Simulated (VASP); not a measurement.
# YSe (I4mm) in VASP: notebook, part 2 of 2

VASP 6.6.1. The steps go on from the part before.

## 4. Single point, PBEsol (all Se atoms moved +0.125 Å, as atom 2 along Cartesian [0 0 1])

File INCAR:

```
  PREC = Accurate
  ENCUT = 520
  EDIFF = 1E-6
  ISMEAR = 0
  SIGMA = 0.15
  LREAL = F
  LASPH = T
  NELM = 60
  ALGO = Normal
  ISIF = 2
  LWAVE = F
  LCHARG = T
  GGA = PS
  LELF = T
  LVHAR = T
  NBANDS = 16
```

File KPOINTS:

```
Automatic mesh
0
Gamma
  14 14 14
```

File POSCAR:

```
YSe
1.0
    0.0000000000      2.8750000000      2.8750000000
    2.8750000000      0.0000000000      2.8750000000
    2.8750000000      2.8750000000      0.0000000000
Y Se
1 1
Direct
    0.0000000000      0.0000000000      0.0000000000
    0.5217391304      0.5217391304      0.4782608696
```

Potentials or basis: VASP PAW PBE potentials, release 64 (Y_sv, Se).

On the command line:

```
$ cat potpaw_PBE.64/Y_sv/POTCAR potpaw_PBE.64/Se/POTCAR > POTCAR
$ mpirun -np 1 vasp_std > vasp.out
```

OUTCAR:

```text
PREC = Accurate
   ENCUT = 520
   EDIFF = 1E-6
   ISMEAR = 0
   LREAL = F
   LASPH = T
   NELM = 60
   ISIF = 2
   GGA = PS

 ion  position               nearest neighbor table
   1  0.000  0.000  0.000-   2 2.75   2 2.88   2 2.88   2 2.88   2 2.88   2 3.00
   2  0.522  0.522  0.478-   1 2.75   1 2.88   1 2.88   1 2.88   1 2.88   1 3.00

  LATTYP: Found a face centered cubic cell.
 ALAT       =     5.7500000000

  Lattice vectors:

 A1 = (   0.0000000000,   2.8750000000,   2.8750000000)
 A2 = (   2.8750000000,   0.0000000000,   2.8750000000)
 A3 = (   2.8750000000,   2.8750000000,   0.0000000000)

Analysis of symmetry for initial positions (statically):
=====================================================================
 Subroutine PRICEL returns:
 Original cell was already a primitive cell.

 Routine SETGRP: Setting up the symmetry group for a
 face centered cubic supercell.

 Subroutine GETGRP returns: Found  8 space group operations
 (whereof  8 operations were pure point group operations)
 out of a pool of 48 trial point group operations.

The static configuration has the point symmetry C_4v.

Analysis of symmetry for dynamics (positions and initial velocities):
=====================================================================
 Subroutine PRICEL returns:
 Original cell was already a primitive cell.

 Routine SETGRP: Setting up the symmetry group for a
 face centered cubic supercell.

 Subroutine GETGRP returns: Found  8 space group operations
 (whereof  8 operations were pure point group operations)
 out of a pool of 48 trial point group operations.

The dynamic configuration has the point symmetry C_4v.

 Subroutine INISYM returns: Found  8 space group operations
 (whereof  8 operations are pure point group operations),
 and found     1 'primitive' translations

[... 109 lines left out ...]
   ISMEAR =     0;   SIGMA  =   0.15  broadening in eV -4-tet -1-fermi 0-gaus
   EFERMI_NEDOS =   21; number of points for ismear=-14 and -15
   IALGO  =     38    algorithm
   IMIX   =      4    mixing-type and parameters
     AMIX     =   0.40;   BMIX     =  1.00
     AMIX_MAG =   1.60;   BMIX_MAG =  1.00
  volume/ion in A,a.u.               =      23.76       160.37
  Fermi-wavevector in a.u.,A,eV,Ry     =   1.162099  2.196050 18.374329  1.350475
  Thomas-Fermi vector in A             =   2.298664
   LORBIT       =      0    0 simple, 1 ext, 2 COOP (PROOUT), +10 PAW based schemes
   GGA     = PS    functional components
   LHFCALC =     F    Hartree Fock is set to
   AEXX    =    0.0000 exact exchange contribution
   IVDW    =     0    specifies the selected vdW correction
   LEPSILON=     F    determine dielectric tensor
   LRPA    =     F    only Hartree local field effects (RPA)
 non-spin polarized calculation
 Gauss-broadening in eV      SIGMA  =   0.15
  energy-cutoff  :      520.00
  volume of cell :       47.53
 maximum number of plane-waves:      1299
   NGX = 15   NGY = 15   NGZ = 15

 number of electron      17.0000000 magnetization

 Free energy of the ion-electron system (eV)
  ---------------------------------------------------
  ext. energy  EPLUGINS =         0.00000000
  ---------------------------------------------------
  free energy    TOTEN  =       -14.33060963 eV

  energy without entropy =      -14.31776161  energy(sigma->0) =      -14.32418562

 E-fermi :   5.8117     XC(G=0): -10.3160

 val. band max:        5.8112823929   @ k =   0.0714  -0.1429   0.2143
 cond. band min:       5.8166998345   @ k =   0.0000  -0.1429   0.0714
 fundamental gap:      0.0054174416
 Fermi energy:         5.8117001615

 k-point     1 :       0.0000    0.0000    0.0000
  band No.  band energies     occupation
      1     -37.7342      2.00000
      2     -17.7327      2.00000
      3     -17.7200      2.00000
      4     -17.7200      2.00000
      5      -9.2984      2.00000
      6       2.7571      2.00000
[... 433 lines left out ...]
      3     -17.7508      2.00000
      4     -17.7424      2.00000
      5      -8.2923      2.00000
      6      -0.8762      2.00000
[... 8 lines left out ...]
     15      11.7659      0.00000
     16      12.4393      0.00000

 [... further k-points ...]

------------------------ aborting loop because EDIFF is reached ----------------------------------------

  FORCE on cell =-STRESS in cart. coord.  units (eV):
  Direction    XX          YY          ZZ          XY          YZ          ZX
  --------------------------------------------------------------------------------------
  -------------------------------------------------------------------------------------
  Total       -0.7549114     -0.7549114     -0.1954216      0.0000000      0.0000000      0.0000000
  in kB      -25.4485490    -25.4485490     -6.5877877      0.0000000      0.0000000      0.0000000
  external PRESSURE =     -19.1616286 kB  Pullay stress =       0.0000000 kB

 VOLUME and BASIS-vectors are now :
 -----------------------------------------------------------------------------
  energy-cutoff  :      520.00
  volume of cell :       47.53
      direct lattice vectors                 reciprocal lattice vectors
     0.000000000  2.875000000  2.875000000    -0.173913043  0.173913043  0.173913043
     2.875000000  0.000000000  2.875000000     0.173913043 -0.173913043  0.173913043
     2.875000000  2.875000000  0.000000000     0.173913043  0.173913043 -0.173913043

 POSITION                                       TOTAL-FORCE (eV/Angst)
 -----------------------------------------------------------------------------------
      0.00000      0.00000      0.00000         0.000000      0.000000      0.795759
      2.87500      2.87500      3.00000         0.000000      0.000000     -0.795759
 -----------------------------------------------------------------------------------
    total drift:                               -0.000000     -0.000000     -0.000075

  FREE ENERGIE OF THE ION-ELECTRON SYSTEM (eV)
  ---------------------------------------------------
  free  energy   TOTEN  =       -14.3306096284 eV

  energy  without entropy=      -14.3177616126  energy(sigma->0) =      -14.32418562
```

Wall time 5.4 min (1 thread of AMD EPYC 7R13, shared host); peak memory 0.32 GiB.

Results:

| Item | Value |
| --- | --- |
| Free energy | -14.3306 eV |
| Pressure | -1.9 GPa |
| Largest force | 0.796 eV/Å |

Forces on the atoms (eV/Å):
```
Y    0.000  0.000  0.796
Se   0.000  0.000 -0.796
```

Levels at points of the mesh, in eV from the Fermi level:
| k point | band 5 | band 6 | band 7 | band 8 | band 9 | band 10 | band 11 | band 12 | band 13 | band 14 |
| --- | --- | --- | --- | --- | --- | --- | --- | --- | --- | --- |
| (0.00, 0.00, 0.00) | -15.11 | -3.05 | -3.04 | -3.04 | -0.18 | -0.12 | -0.12 | 0.59 | 0.61 | 0.71 |
| (0.50, 0.00, 0.00) | -14.06 | -6.81 | -4.82 | -4.81 | 1.61 | 2.26 | 2.28 | 2.37 | 5.23 | 5.39 |
| (0.50, 0.50, 0.00) | -14.50 | -5.41 | -3.85 | -3.85 | -2.12 | 1.69 | 2.38 | 3.15 | 3.15 | 3.27 |
| (0.00, 0.50, 0.50) | -14.51 | -5.43 | -3.96 | -3.85 | -1.99 | 1.70 | 2.36 | 3.15 | 3.17 | 3.39 |

Caveat: the cell differs from its parent crystal (all Se atoms moved +0.125 Å, as atom 2 along Cartesian [0 0 1]); the PAW data sets were made with another functional, which shifts forces and pressure a little.

## 5. Single point, PBEsol (all Se atoms moved +0.075 Å, as atom 2 along Cartesian [0 0 1])

File INCAR:

```
PREC = Accurate ; ENCUT = 520
EDIFF = 1E-6 ; ISMEAR = 0
SIGMA = 0.15 ; LREAL = False
LASPH = True ; NELM = 80
ALGO = Normal ; ISIF = 2
LWAVE = False ; LCHARG = False
GGA = PS ; NBANDS = 16
```

File KPOINTS:

```
regular mesh
0
Gamma
  14 14 14
```

Edit POSCAR of step 4 so:

```diff
@@ -9,2 +9,2 @@
     0.0000000000      0.0000000000      0.0000000000
-    0.5217391304      0.5217391304      0.4782608696
+    0.5130434783      0.5130434783      0.4869565217
```

On the command line:

```
$ cat potpaw_PBE.64/Y_sv/POTCAR potpaw_PBE.64/Se/POTCAR > POTCAR
$ mpirun -np 1 vasp_std > vasp.out
```

Run time: 6.5 min. Hardware: 1 thread of AMD EPYC 7R13, shared host; peak memory 0.32 GiB.

It converged, with:

```
Free energy   : -14.3621 eV
Pressure      : -2.3 GPa
Largest force : 0.468 eV/Å
```

Forces on the atoms (eV/Å):
```
Y    0.000  0.000  0.468
Se   0.000  0.000 -0.468
```

Stress tensor (GPa, compression positive):
```
-2.49  0.00  0.00
 0.00 -2.49  0.00
 0.00  0.00 -1.82
```

Levels at points of the mesh, in eV from the Fermi level:
| k point | band 5 | band 6 | band 7 | band 8 | band 9 | band 10 | band 11 | band 12 | band 13 | band 14 |
| --- | --- | --- | --- | --- | --- | --- | --- | --- | --- | --- |
| (0.00, 0.00, 0.00) | -15.12 | -3.01 | -3.01 | -3.01 | -0.20 | -0.18 | -0.18 | 0.57 | 0.61 | 0.62 |
| (0.50, 0.00, 0.00) | -14.07 | -6.82 | -4.82 | -4.82 | 1.65 | 2.27 | 2.27 | 2.35 | 5.39 | 5.46 |
| (0.50, 0.50, 0.00) | -14.51 | -5.42 | -3.85 | -3.85 | -2.13 | 1.67 | 2.38 | 3.15 | 3.15 | 3.33 |
| (0.00, 0.50, 0.50) | -14.51 | -5.43 | -3.89 | -3.85 | -2.08 | 1.67 | 2.37 | 3.15 | 3.16 | 3.38 |

Caveat: the cell differs from its parent crystal (all Se atoms moved +0.075 Å, as atom 2 along Cartesian [0 0 1]); the PAW data sets were made with another functional, which shifts forces and pressure a little.

## 6. Single point, PBEsol (all Se atoms moved +0.025 Å, as atom 2 along Cartesian [0 0 1])

File INCAR:

```
ALGO = Normal
EDIFF = 1E-6
ENCUT = 520
GGA = PS
ISIF = 2
ISMEAR = 0
LASPH = True
LCHARG = False
LREAL = False
LWAVE = False
NBANDS = 16
NELM = 100
PREC = Accurate
SIGMA = 0.15
```

File KPOINTS:

```
k-points
0
Gamma
  14 14 14
```

Edit POSCAR of step 5 so:

```diff
@@ -9,2 +9,2 @@
     0.0000000000      0.0000000000      0.0000000000
-    0.5130434783      0.5130434783      0.4869565217
+    0.5043478261      0.5043478261      0.4956521739
```

Potentials or basis: VASP PAW PBE potentials, release 64 (Y_sv, Se).

On the command line:

```
$ cat potpaw_PBE.64/Y_sv/POTCAR potpaw_PBE.64/Se/POTCAR > POTCAR
$ mpirun -np 1 vasp_std > vasp.out
```

OUTCAR:

```text
EDIFF = 1E-6
   ENCUT = 520
   GGA = PS
   ISIF = 2
   ISMEAR = 0
   LASPH = True
   LREAL = False
   NELM = 100
   PREC = Accurate

 ion  position               nearest neighbor table
   1  0.000  0.000  0.000-   2 2.85   2 2.88   2 2.88   2 2.88   2 2.88   2 2.90
   2  0.504  0.504  0.496-   1 2.85   1 2.88   1 2.88   1 2.88   1 2.88   1 2.90

  LATTYP: Found a face centered cubic cell.
 ALAT       =     5.7500000000

  Lattice vectors:

 A1 = (   0.0000000000,   2.8750000000,   2.8750000000)
 A2 = (   2.8750000000,   0.0000000000,   2.8750000000)
 A3 = (   2.8750000000,   2.8750000000,   0.0000000000)

Analysis of symmetry for initial positions (statically):
=====================================================================
 Subroutine PRICEL returns:
 Original cell was already a primitive cell.

 Routine SETGRP: Setting up the symmetry group for a
 face centered cubic supercell.

 Subroutine GETGRP returns: Found  8 space group operations
 (whereof  8 operations were pure point group operations)
 out of a pool of 48 trial point group operations.

The static configuration has the point symmetry C_4v.

Analysis of symmetry for dynamics (positions and initial velocities):
[... 161 lines left out ...]
 val. band max:        5.8226239434   @ k =   0.0714   0.3571   0.1429
 cond. band min:       5.8253052064   @ k =   0.2857   0.1429   0.5000
 fundamental gap:      0.0026812630
 Fermi energy:         5.8230907580

 k-point     1 :       0.0000    0.0000    0.0000
  band No.  band energies     occupation
      1     -37.7452      2.00000
      2     -17.7315      2.00000
      3     -17.7310      2.00000
      4     -17.7310      2.00000
      5      -9.2970      2.00000
      6       2.8329      2.00000
[... 433 lines left out ...]
      3     -17.7583      2.00000
      4     -17.7490      2.00000
      5      -8.2872      2.00000
      6      -0.8784      2.00000
[... 8 lines left out ...]
     15      11.8039      0.00000
     16      12.2244      0.00000

 [... further k-points ...]

------------------------ aborting loop because EDIFF is reached ----------------------------------------

  FORCE on cell =-STRESS in cart. coord.  units (eV):
  Direction    XX          YY          ZZ          XY          YZ          ZX
  --------------------------------------------------------------------------------------
  -------------------------------------------------------------------------------------
  Total       -0.7323189     -0.7323189     -0.7101250      0.0000000      0.0000000      0.0000000
  in kB      -24.6869395    -24.6869395    -23.9387716      0.0000000      0.0000000      0.0000000
  external PRESSURE =     -24.4375502 kB  Pullay stress =       0.0000000 kB

 VOLUME and BASIS-vectors are now :
 -----------------------------------------------------------------------------
  energy-cutoff  :      520.00
  volume of cell :       47.53
      direct lattice vectors                 reciprocal lattice vectors
     0.000000000  2.875000000  2.875000000    -0.173913043  0.173913043  0.173913043
     2.875000000  0.000000000  2.875000000     0.173913043 -0.173913043  0.173913043
     2.875000000  2.875000000  0.000000000     0.173913043  0.173913043 -0.173913043

 POSITION                                       TOTAL-FORCE (eV/Angst)
 -----------------------------------------------------------------------------------
      0.00000      0.00000      0.00000         0.000000      0.000000      0.154312
      2.87500      2.87500      2.90000         0.000000      0.000000     -0.154312
 -----------------------------------------------------------------------------------
    total drift:                               -0.000000     -0.000000     -0.000034

  FREE ENERGIE OF THE ION-ELECTRON SYSTEM (eV)
  ---------------------------------------------------
  free  energy   TOTEN  =       -14.3776078854 eV

  energy  without entropy=      -14.3648338805  energy(sigma->0) =      -14.37122088
```

stdout:

```text
POSCAR found type information on POSCAR Y Se
 POSCAR found :  2 types and       2 ions
 scaLAPACK will be used
 -----------------------------------------------------------------------------
|                                                                             |
|                                                                             |
|     You enforced a specific xc type in the INCAR file but a different       |
|     I HOPE YOU KNOW WHAT YOU ARE DOING!                                     |
|                                                                             |
 -----------------------------------------------------------------------------

 LDA part: xc-table for (Slater+PW92), standard interpolation
 POSCAR, INCAR and KPOINTS ok, starting setup
 FFT: planning ... GRIDC
 FFT: planning ... GRID_SOFT
 FFT: planning ... GRID
 WAVECAR not read
 entering main loop
```

Wall time 6.1 min (1 thread of AMD EPYC 7R13, shared host); peak memory 0.32 GiB.

What came out:

```
Free energy   : -14.3776 eV
Pressure      : -2.4 GPa
Largest force : 0.154 eV/Å
```

Forces in eV/Å, atoms in the order of the input:
```
Y    0.000  0.000  0.154
Se   0.000  0.000 -0.154
```

Levels at points of the mesh, in eV from the Fermi level:
| k point | band 6 | band 7 | band 8 | band 9 | band 10 | band 11 | band 12 | band 13 |
| --- | --- | --- | --- | --- | --- | --- | --- | --- |
| (0.00, 0.00, 0.00) | -2.99 | -2.99 | -2.99 | -0.21 | -0.21 | -0.21 | 0.56 | 0.57 |
| (0.50, 0.00, 0.00) | -6.83 | -4.83 | -4.83 | 1.67 | 2.27 | 2.27 | 2.34 | 5.52 |
| (0.50, 0.50, 0.00) | -5.43 | -3.85 | -3.85 | -2.13 | 1.65 | 2.37 | 3.15 | 3.15 |
| (0.00, 0.50, 0.50) | -5.43 | -3.86 | -3.86 | -2.13 | 1.66 | 2.37 | 3.15 | 3.15 |

Caveat: the cell differs from its parent crystal (all Se atoms moved +0.025 Å, as atom 2 along Cartesian [0 0 1]); the PAW data sets were made with another functional, which shifts forces and pressure a little.
